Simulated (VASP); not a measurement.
The cell holds one Rh (fcc) (111) slab, with vacuum along c, ions free to move until forces fall under 0.03 eV/Å, no reconstruction beyond this cell, dipole correction on.

Given:

```yaml
crystal:
  lattice:
    - [2.69046, 0.00000, 0.00000]
    - [-1.34523, 2.33001, 0.00000]
    - [0.00000, 0.00000, 26.00307]
  atoms:
    - { symbol: Rh, position: [0.66667, 0.33333, 0.33276] }
    - { symbol: Rh, position: [0.33333, 0.66667, 0.41563] }
    - { symbol: Rh, position: [0.00000, 0.00000, 0.50000] }
    - { symbol: Rh, position: [0.66667, 0.33333, 0.58437] }
    - { symbol: Rh, position: [0.33333, 0.66667, 0.66724] }
```

The numbers are results of r2SCAN meta-GGA, VASP's PBE PAW potentials (set 64) (plane waves; VASP), not measurements. Numerical set-up: 400 eV cut-off, 12×12×1 Γ-centred mesh, first-order Methfessel-Paxton smearing of 0.10 eV, potentials Rh_pv.

```json
{
 "surface_energy": "2.22 J/m²",
 "work_function": "5.18 eV",
 "band gap (on the k-mesh)": "none (metal, semimetal or under 0.01 eV)"
}
```

Measured: work function 5.46 eV (computed value off by -0.28 eV), as given by Abhirup Patra et al., Proceedings of the National Academy of Sciences (2017), arXiv:1702.08515.

The cell is a thin slab with vacuum, built from Rh (fcc): (111) face.
